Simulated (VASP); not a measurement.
# RbSr3 (Fm-3m) in VASP: settings compared, part 2 of 2

VASP 6.6.1. The steps go on from the part before.

**3. Single point, BLYP**

File INCAR:

```
SYSTEM = RbSr3
AGGAC = 1.0
AGGAX = 1.0
ALDAC = 0.0
ALDAX = 1.0
ALGO = Normal
EDIFF = 1E-6
ENCUT = 520
GGA = B5
ISIF = 2
ISMEAR = -1
LASPH = .TRUE.
LCHARG = .TRUE.
LELF = .TRUE.
LREAL = .FALSE.
LVHAR = .TRUE.
LWAVE = .FALSE.
NBANDS = 28
NELM = 80
PREC = Accurate
SIGMA = 0.1
```

File KPOINTS:

```
k-points
0
G
  4 4 4
  0 0 0
```

File POSCAR:

```
RbSr3
1.0
    0.0000000000      4.9675100000      4.9675100000
    4.9675100000      0.0000000000      4.9675100000
    4.9675100000      4.9675100000      0.0000000000
Rb Sr
1 3
Direct
    0.0000000000      0.0000000000      0.0000000000
    0.2500000000      0.2500000000      0.2500000000
    0.7500000000      0.7500000000      0.7500000000
    0.5000000000      0.5000000000      0.5000000000
```

Potentials or basis: VASP PAW PBE potentials, release 64 (Rb_sv, Sr_sv).

The run is started by

```
$ cat potpaw_PBE.64/Rb_sv/POTCAR potpaw_PBE.64/Sr_sv/POTCAR > POTCAR
$ mpirun -np 1 vasp_std > vasp.out
```

OUTCAR:

```text
SYSTEM = RbSr3
   EDIFF = 1E-6
   ENCUT = 520
   GGA = B5
   ISIF = 2
   ISMEAR = -1
   LASPH = .TRUE.
   LREAL = .FALSE.
   NELM = 80
   PREC = Accurate

 ion  position               nearest neighbor table
   1  0.000  0.000  0.000-   3 4.30   3 4.30   3 4.30   2 4.30   2 4.30   2 4.30   3 4.30   2 4.30
                             4 4.97   4 4.97   4 4.97   4 4.97   4 4.97   4 4.97
   2  0.250  0.250  0.250-   1 4.30   1 4.30   1 4.30   4 4.30   4 4.30   4 4.30   4 4.30   1 4.30
                             3 4.97   3 4.97   3 4.97   3 4.97   3 4.97   3 4.97
   3  0.750  0.750  0.750-   4 4.30   4 4.30   4 4.30   1 4.30   1 4.30   1 4.30   4 4.30   1 4.30
                             2 4.97   2 4.97   2 4.97   2 4.97   2 4.97   2 4.97
   4  0.500  0.500  0.500-   2 4.30   2 4.30   2 4.30   3 4.30   3 4.30   3 4.30   3 4.30   2 4.30
                             1 4.97   1 4.97   1 4.97   1 4.97   1 4.97   1 4.97

  LATTYP: Found a face centered cubic cell.
 ALAT       =     9.9350200000

  Lattice vectors:

 A1 = (   0.0000000000,   4.9675100000,   4.9675100000)
 A2 = (   4.9675100000,   0.0000000000,   4.9675100000)
 A3 = (   4.9675100000,   4.9675100000,   0.0000000000)

Analysis of symmetry for initial positions (statically):
[... 162 lines left out ...]
 val. band max:        1.6238622339   @ k =   0.2500   0.2500   0.0000
 cond. band min:       1.6837955949   @ k =  -0.2500   0.2500   0.0000
 fundamental gap:      0.0599333610
 Fermi energy:         1.6332287252

 k-point     1 :       0.0000    0.0000    0.0000
  band No.  band energies     occupation
      1     -35.4831      2.00000
      2     -35.4815      2.00000
      3     -35.3109      2.00000
      4     -26.6546      2.00000
      5     -17.5178      2.00000
      6     -17.5178      2.00000
[... 237 lines left out ...]
     27       3.1663      0.00000
     28       3.6433      0.00000

------------------------ aborting loop because EDIFF is reached ----------------------------------------

  FORCE on cell =-STRESS in cart. coord.  units (eV):
  Direction    XX          YY          ZZ          XY          YZ          ZX
  --------------------------------------------------------------------------------------
  -------------------------------------------------------------------------------------
  Total        0.3651751      0.3651751      0.3651751     -0.0000000      0.0000000      0.0000000
  in kB        2.3865223      2.3865223      2.3865223     -0.0000000      0.0000000      0.0000000
  external PRESSURE =       2.3865223 kB  Pullay stress =       0.0000000 kB

 VOLUME and BASIS-vectors are now :
 -----------------------------------------------------------------------------
  energy-cutoff  :      520.00
  volume of cell :      245.16
      direct lattice vectors                 reciprocal lattice vectors
     0.000000000  4.967510000  4.967510000    -0.100654050  0.100654050  0.100654050
     4.967510000  0.000000000  4.967510000     0.100654050 -0.100654050  0.100654050
     4.967510000  4.967510000  0.000000000     0.100654050  0.100654050 -0.100654050

 POSITION                                       TOTAL-FORCE (eV/Angst)
 -----------------------------------------------------------------------------------
      0.00000      0.00000      0.00000        -0.000000      0.000000     -0.000000
      2.48375      2.48375      2.48375        -0.000000     -0.000000     -0.000000
      7.45126      7.45126      7.45126         0.000000      0.000000      0.000000
      4.96751      4.96751      4.96751        -0.000000      0.000000     -0.000000
 -----------------------------------------------------------------------------------
    total drift:                                0.000000      0.000000     -0.000000

  FREE ENERGIE OF THE ION-ELECTRON SYSTEM (eV)
  ---------------------------------------------------
  free  energy   TOTEN  =        -3.0169929249 eV

  energy  without entropy=       -2.8729082570  energy(sigma->0) =       -2.94495059
```

OSZICAR:

```text
N       E                     dE             d eps       ncg     rms          rms(c)
DAV:   1     0.263635510654E+03    0.26364E+03   -0.17265E+04   448   0.116E+03
DAV:   2     0.223185918403E+02   -0.24132E+03   -0.23730E+03   544   0.268E+02
DAV:   3    -0.131901541148E+01   -0.23638E+02   -0.23385E+02   704   0.636E+01
DAV:   4    -0.291167086141E+01   -0.15927E+01   -0.15871E+01   644   0.146E+01
DAV:   5    -0.300874881423E+01   -0.97078E-01   -0.97041E-01   632   0.289E+00    0.156E+01
DAV:   6    -0.301067293838E+01   -0.19241E-02   -0.51656E-02   608   0.113E+00    0.904E+00
DAV:   7    -0.301465367525E+01   -0.39807E-02   -0.52042E-02   636   0.117E+00    0.326E-01
DAV:   8    -0.301631376451E+01   -0.16601E-02   -0.45019E-03   640   0.260E-01    0.102E-01
DAV:   9    -0.301672080133E+01   -0.40704E-03   -0.44559E-04   632   0.846E-02    0.493E-02
DAV:  10    -0.301695314961E+01   -0.23235E-03   -0.37186E-04   556   0.648E-02    0.111E-02
DAV:  11    -0.301698712916E+01   -0.33980E-04   -0.71450E-05   556   0.223E-02    0.136E-02
DAV:  12    -0.301699037167E+01   -0.32425E-05   -0.57678E-06   440   0.955E-03    0.480E-03
DAV:  13    -0.301699265204E+01   -0.22804E-05   -0.60840E-06   364   0.815E-03    0.126E-03
DAV:  14    -0.301699292486E+01   -0.27282E-06   -0.11617E-06   396   0.309E-03
   1 F= -.30169929E+01 E0= -.29449506E+01  d E =-.144085E+00
```

stdout:

```text
POSCAR found type information on POSCAR RbSr
 POSCAR found :  2 types and       4 ions
 scaLAPACK will be used
 -----------------------------------------------------------------------------
|                                                                             |
|                                                                             |
|     You enforced a specific xc type in the INCAR file but a different       |
|     I HOPE YOU KNOW WHAT YOU ARE DOING!                                     |
|                                                                             |
 -----------------------------------------------------------------------------

 LDA part: xc-table for (Slater(with rela. corr.)+VWN5), standard interpolation
 POSCAR, INCAR and KPOINTS ok, starting setup
 FFT: planning ... GRIDC
 FFT: planning ... GRID_SOFT
 FFT: planning ... GRID
 WAVECAR not read
 entering main loop
```

It took 2 min on 1 thread of Intel Xeon Platinum 8259CL at 2.50GHz (Skylake/Cascade Lake), shared host; peak memory 0.4 GiB.

Results:

```yaml
Free_energy: -3.0170 eV
Pressure: 0.2 GPa
Band_gap_on_the_k_mesh: zero (an odd number of electrons rules out a gap without spin polarisation)
```

Levels at points of the mesh, in eV from the Fermi level:
```
           k point  band 17  band 18  band 19  band 20  band 21  band 22
(0.00, 0.00, 0.00)    -3.27     0.07     0.07     0.48     0.48     0.48
(0.50, 0.00, 0.00)    -2.07    -1.75     0.30     0.32     0.32     0.33
(0.50, 0.50, 0.00)    -1.60    -1.52    -0.94    -0.49     0.41     0.41
```

Caveat: the PAW data sets were made with another functional, which shifts forces and pressure a little.

**4. Single point, PBEsol**

File INCAR:

```
PREC = Accurate
ENCUT = 520
EDIFF = 1E-6
ISMEAR = -1
SIGMA = 0.1
LREAL = False
LASPH = True
NELM = 60
ALGO = Normal
ISIF = 2
LWAVE = False
LCHARG = False
GGA = PS
NBANDS = 28
```

File KPOINTS:

```
regular mesh
0
Gamma
  4 4 4
```

POSCAR is that of step 3.

Potentials or basis: VASP PAW PBE potentials, release 64 (Rb_sv, Sr_sv).

The run is started by

```
$ cat potpaw_PBE.64/Rb_sv/POTCAR potpaw_PBE.64/Sr_sv/POTCAR > POTCAR
$ mpirun -np 1 vasp_std > vasp.out
```

OUTCAR:

```text
PREC = Accurate
   ENCUT = 520
   EDIFF = 1E-6
   ISMEAR = -1
   LREAL = False
   LASPH = True
   NELM = 60
   ISIF = 2
   GGA = PS

 ion  position               nearest neighbor table
   1  0.000  0.000  0.000-   3 4.30   3 4.30   3 4.30   2 4.30   2 4.30   2 4.30   3 4.30   2 4.30
                             4 4.97   4 4.97   4 4.97   4 4.97   4 4.97   4 4.97
   2  0.250  0.250  0.250-   1 4.30   1 4.30   1 4.30   4 4.30   4 4.30   4 4.30   4 4.30   1 4.30
                             3 4.97   3 4.97   3 4.97   3 4.97   3 4.97   3 4.97
   3  0.750  0.750  0.750-   4 4.30   4 4.30   4 4.30   1 4.30   1 4.30   1 4.30   4 4.30   1 4.30
                             2 4.97   2 4.97   2 4.97   2 4.97   2 4.97   2 4.97
   4  0.500  0.500  0.500-   2 4.30   2 4.30   2 4.30   3 4.30   3 4.30   3 4.30   3 4.30   2 4.30
                             1 4.97   1 4.97   1 4.97   1 4.97   1 4.97   1 4.97

  LATTYP: Found a face centered cubic cell.
 ALAT       =     9.9350200000

  Lattice vectors:

 A1 = (   0.0000000000,   4.9675100000,   4.9675100000)
 A2 = (   4.9675100000,   0.0000000000,   4.9675100000)
 A3 = (   4.9675100000,   4.9675100000,   0.0000000000)

Analysis of symmetry for initial positions (statically):
=====================================================================
 Subroutine PRICEL returns:
[... 162 lines left out ...]
 fundamental gap:      0.0765338483
 Fermi energy:         1.0848398174

 k-point     1 :       0.0000    0.0000    0.0000
  band No.  band energies     occupation
      1     -35.9077      2.00000
      2     -35.9061      2.00000
      3     -35.7486      2.00000
      4     -26.9014      2.00000
      5     -17.8911      2.00000
      6     -17.8911      2.00000
[... 237 lines left out ...]
     27       2.7392      0.00000
     28       3.2210      0.00000

------------------------ aborting loop because EDIFF is reached ----------------------------------------

  FORCE on cell =-STRESS in cart. coord.  units (eV):
  Direction    XX          YY          ZZ          XY          YZ          ZX
  --------------------------------------------------------------------------------------
  -------------------------------------------------------------------------------------
  Total       -0.8659143     -0.8659143     -0.8659143      0.0000000      0.0000000      0.0000000
  in kB       -5.6589942     -5.6589942     -5.6589942      0.0000000      0.0000000      0.0000000
  external PRESSURE =      -5.6589942 kB  Pullay stress =       0.0000000 kB

 VOLUME and BASIS-vectors are now :
 -----------------------------------------------------------------------------
  energy-cutoff  :      520.00
  volume of cell :      245.16
      direct lattice vectors                 reciprocal lattice vectors
     0.000000000  4.967510000  4.967510000    -0.100654050  0.100654050  0.100654050
     4.967510000  0.000000000  4.967510000     0.100654050 -0.100654050  0.100654050
     4.967510000  4.967510000  0.000000000     0.100654050  0.100654050 -0.100654050

 POSITION                                       TOTAL-FORCE (eV/Angst)
 -----------------------------------------------------------------------------------
      0.00000      0.00000      0.00000        -0.000000     -0.000000     -0.000000
      2.48375      2.48375      2.48375        -0.000000     -0.000000      0.000000
      7.45126      7.45126      7.45126         0.000000      0.000000      0.000000
      4.96751      4.96751      4.96751        -0.000000     -0.000000     -0.000000
 -----------------------------------------------------------------------------------
    total drift:                                0.000000      0.000000     -0.000000

  FREE ENERGIE OF THE ION-ELECTRON SYSTEM (eV)
  ---------------------------------------------------
  free  energy   TOTEN  =        -6.0559339505 eV

  energy  without entropy=       -5.9101660545  energy(sigma->0) =       -5.98305000
```

OSZICAR:

```text
N       E                     dE             d eps       ncg     rms          rms(c)
DAV:   1     0.260241744195E+03    0.26024E+03   -0.17200E+04   448   0.116E+03
DAV:   2     0.182913335169E+02   -0.24195E+03   -0.23782E+03   552   0.266E+02
DAV:   3    -0.464288985762E+01   -0.22934E+02   -0.22793E+02   704   0.637E+01
DAV:   4    -0.598373684456E+01   -0.13408E+01   -0.13375E+01   652   0.139E+01
DAV:   5    -0.605490039205E+01   -0.71164E-01   -0.71147E-01   624   0.263E+00    0.175E+01
DAV:   6    -0.605425858071E+01    0.64181E-03   -0.41031E-02   588   0.133E+00    0.974E+00
DAV:   7    -0.605543073925E+01   -0.11722E-02   -0.41341E-02   564   0.146E+00    0.507E-01
DAV:   8    -0.605582231712E+01   -0.39158E-03   -0.49609E-03   684   0.311E-01    0.193E-01
DAV:   9    -0.605589625179E+01   -0.73935E-04   -0.28124E-04   612   0.594E-02    0.576E-02
DAV:  10    -0.605593318157E+01   -0.36930E-04   -0.34494E-05   596   0.381E-02    0.201E-02
DAV:  11    -0.605593395050E+01   -0.76893E-06   -0.23044E-06   452   0.692E-03
   1 F= -.60559340E+01 E0= -.59830500E+01  d E =-.145768E+00
```

stdout:

```text
POSCAR found type information on POSCAR RbSr
 POSCAR found :  2 types and       4 ions
 scaLAPACK will be used
 -----------------------------------------------------------------------------
|                                                                             |
|                                                                             |
|     You enforced a specific xc type in the INCAR file but a different       |
|     I HOPE YOU KNOW WHAT YOU ARE DOING!                                     |
|                                                                             |
 -----------------------------------------------------------------------------

 LDA part: xc-table for (Slater+PW92), standard interpolation
 POSCAR, INCAR and KPOINTS ok, starting setup
 FFT: planning ... GRIDC
 FFT: planning ... GRID_SOFT
 FFT: planning ... GRID
 WAVECAR not read
 entering main loop
```

Wall time 66 s (1 thread of Intel Xeon Platinum 8259CL at 2.50GHz (Skylake/Cascade Lake), shared host); peak memory 0.4 GiB.

What came out:

```
Free energy            : -6.0559 eV
Pressure               : -0.6 GPa
Band gap on the k mesh : zero (an odd number of electrons rules out a gap without spin polarisation)
```

Levels at points of the mesh, in eV from the Fermi level:
```
           k point  band 16  band 17  band 18  band 19  band 20  band 21  band 22  band 23
(0.00, 0.00, 0.00)   -12.13    -3.31     0.12     0.12     0.48     0.48     0.48     0.49
(0.50, 0.00, 0.00)   -12.13    -2.09    -1.80     0.30     0.30     0.34     0.34     0.38
(0.50, 0.50, 0.00)   -12.13    -1.62    -1.55    -0.90    -0.51     0.32     0.32     1.11
```

Caveat: the PAW data sets were made with another functional, which shifts forces and pressure a little.

**5. Single point, r2SCAN**

POSCAR is that of step 4.

File INCAR.step1:

```
PREC = Accurate
ENCUT = 520
ISMEAR = -1
SIGMA = 0.1
LREAL = False
LASPH = True
NELM = 60
NBANDS = 28
GGA = PE
ALGO = Normal
EDIFF = 1E-4
LWAVE = True
LCHARG = False
```

File INCAR.step2:

```
PREC = Accurate
ENCUT = 520
EDIFF = 1E-6
ISMEAR = -1
SIGMA = 0.1
LREAL = False
LASPH = True
NELM = 60
ALGO = Normal
ISIF = 2
LWAVE = False
LCHARG = False
METAGGA = R2SCAN
LMIXTAU = True
NBANDS = 28
ISTART = 1
```

KPOINTS is that of step 4.

The run is started by

```
$ cat potpaw_PBE.64/Rb_sv/POTCAR potpaw_PBE.64/Sr_sv/POTCAR > POTCAR
$ cp INCAR.step1 INCAR
$ mpirun -np 1 vasp_std > vasp.out
$ cp INCAR.step2 INCAR
$ mpirun -np 1 vasp_std > vasp.out
```

Run time: 5.2 min. Hardware: 1 thread of Intel Xeon Platinum 8259CL at 2.50GHz (Skylake/Cascade Lake), shared host; peak memory 0.43 GiB.

Results (log left out):

- Free energy: -58.6987 eV
- Pressure: 0.2 GPa
- Band gap on the k mesh: zero (an odd number of electrons rules out a gap without spin polarisation)

Levels at points of the mesh, in eV from the Fermi level:
```csv
k point,band 15,band 16,band 17,band 18,band 19,band 20,band 21,band 22,band 23,band 24
"(0.00, 0.00, 0.00)",-12.77,-12.77,-3.49,0.14,0.14,0.50,0.50,0.50,0.53,0.53
"(0.50, 0.00, 0.00)",-12.77,-12.77,-2.20,-1.89,0.26,0.26,0.35,0.35,0.57,1.33
"(0.50, 0.50, 0.00)",-12.77,-12.77,-1.71,-1.65,-0.85,-0.43,0.21,0.21,1.24,1.45
```

Caveat: the PAW data sets were made with another functional, which shifts forces and pressure a little.

**6. Overview**

| level | potentials or basis | gap on the mesh (eV) | pressure (GPa) |
| --- | --- | --- | --- |
| LDA | VASP PAW LDA potentials, release 64 (Rb_sv, Sr_sv) | none | -1.1 |
| BLYP | VASP PAW PBE potentials, release 64 (Rb_sv, Sr_sv) | none | 0.2 |
| PBEsol | VASP PAW PBE potentials, release 64 (Rb_sv, Sr_sv) | none | -0.6 |
| r2SCAN | VASP PAW PBE potentials, release 64 (Rb_sv, Sr_sv) | none | 0.2 |

Alike in all rows: task single point; no spin polarisation; cell as given; k mesh 4 × 4 × 4; cutoff (eV) 520; smearing fermi-dirac 0.1 eV.

Caveats: the PAW data sets were made with another functional, which shifts forces and pressure a little (at least some runs).

Absolute energies hang on the potentials; compare differences alone.

The gap in the log of VASP goes by the Fermi energy; the results here count the filled bands.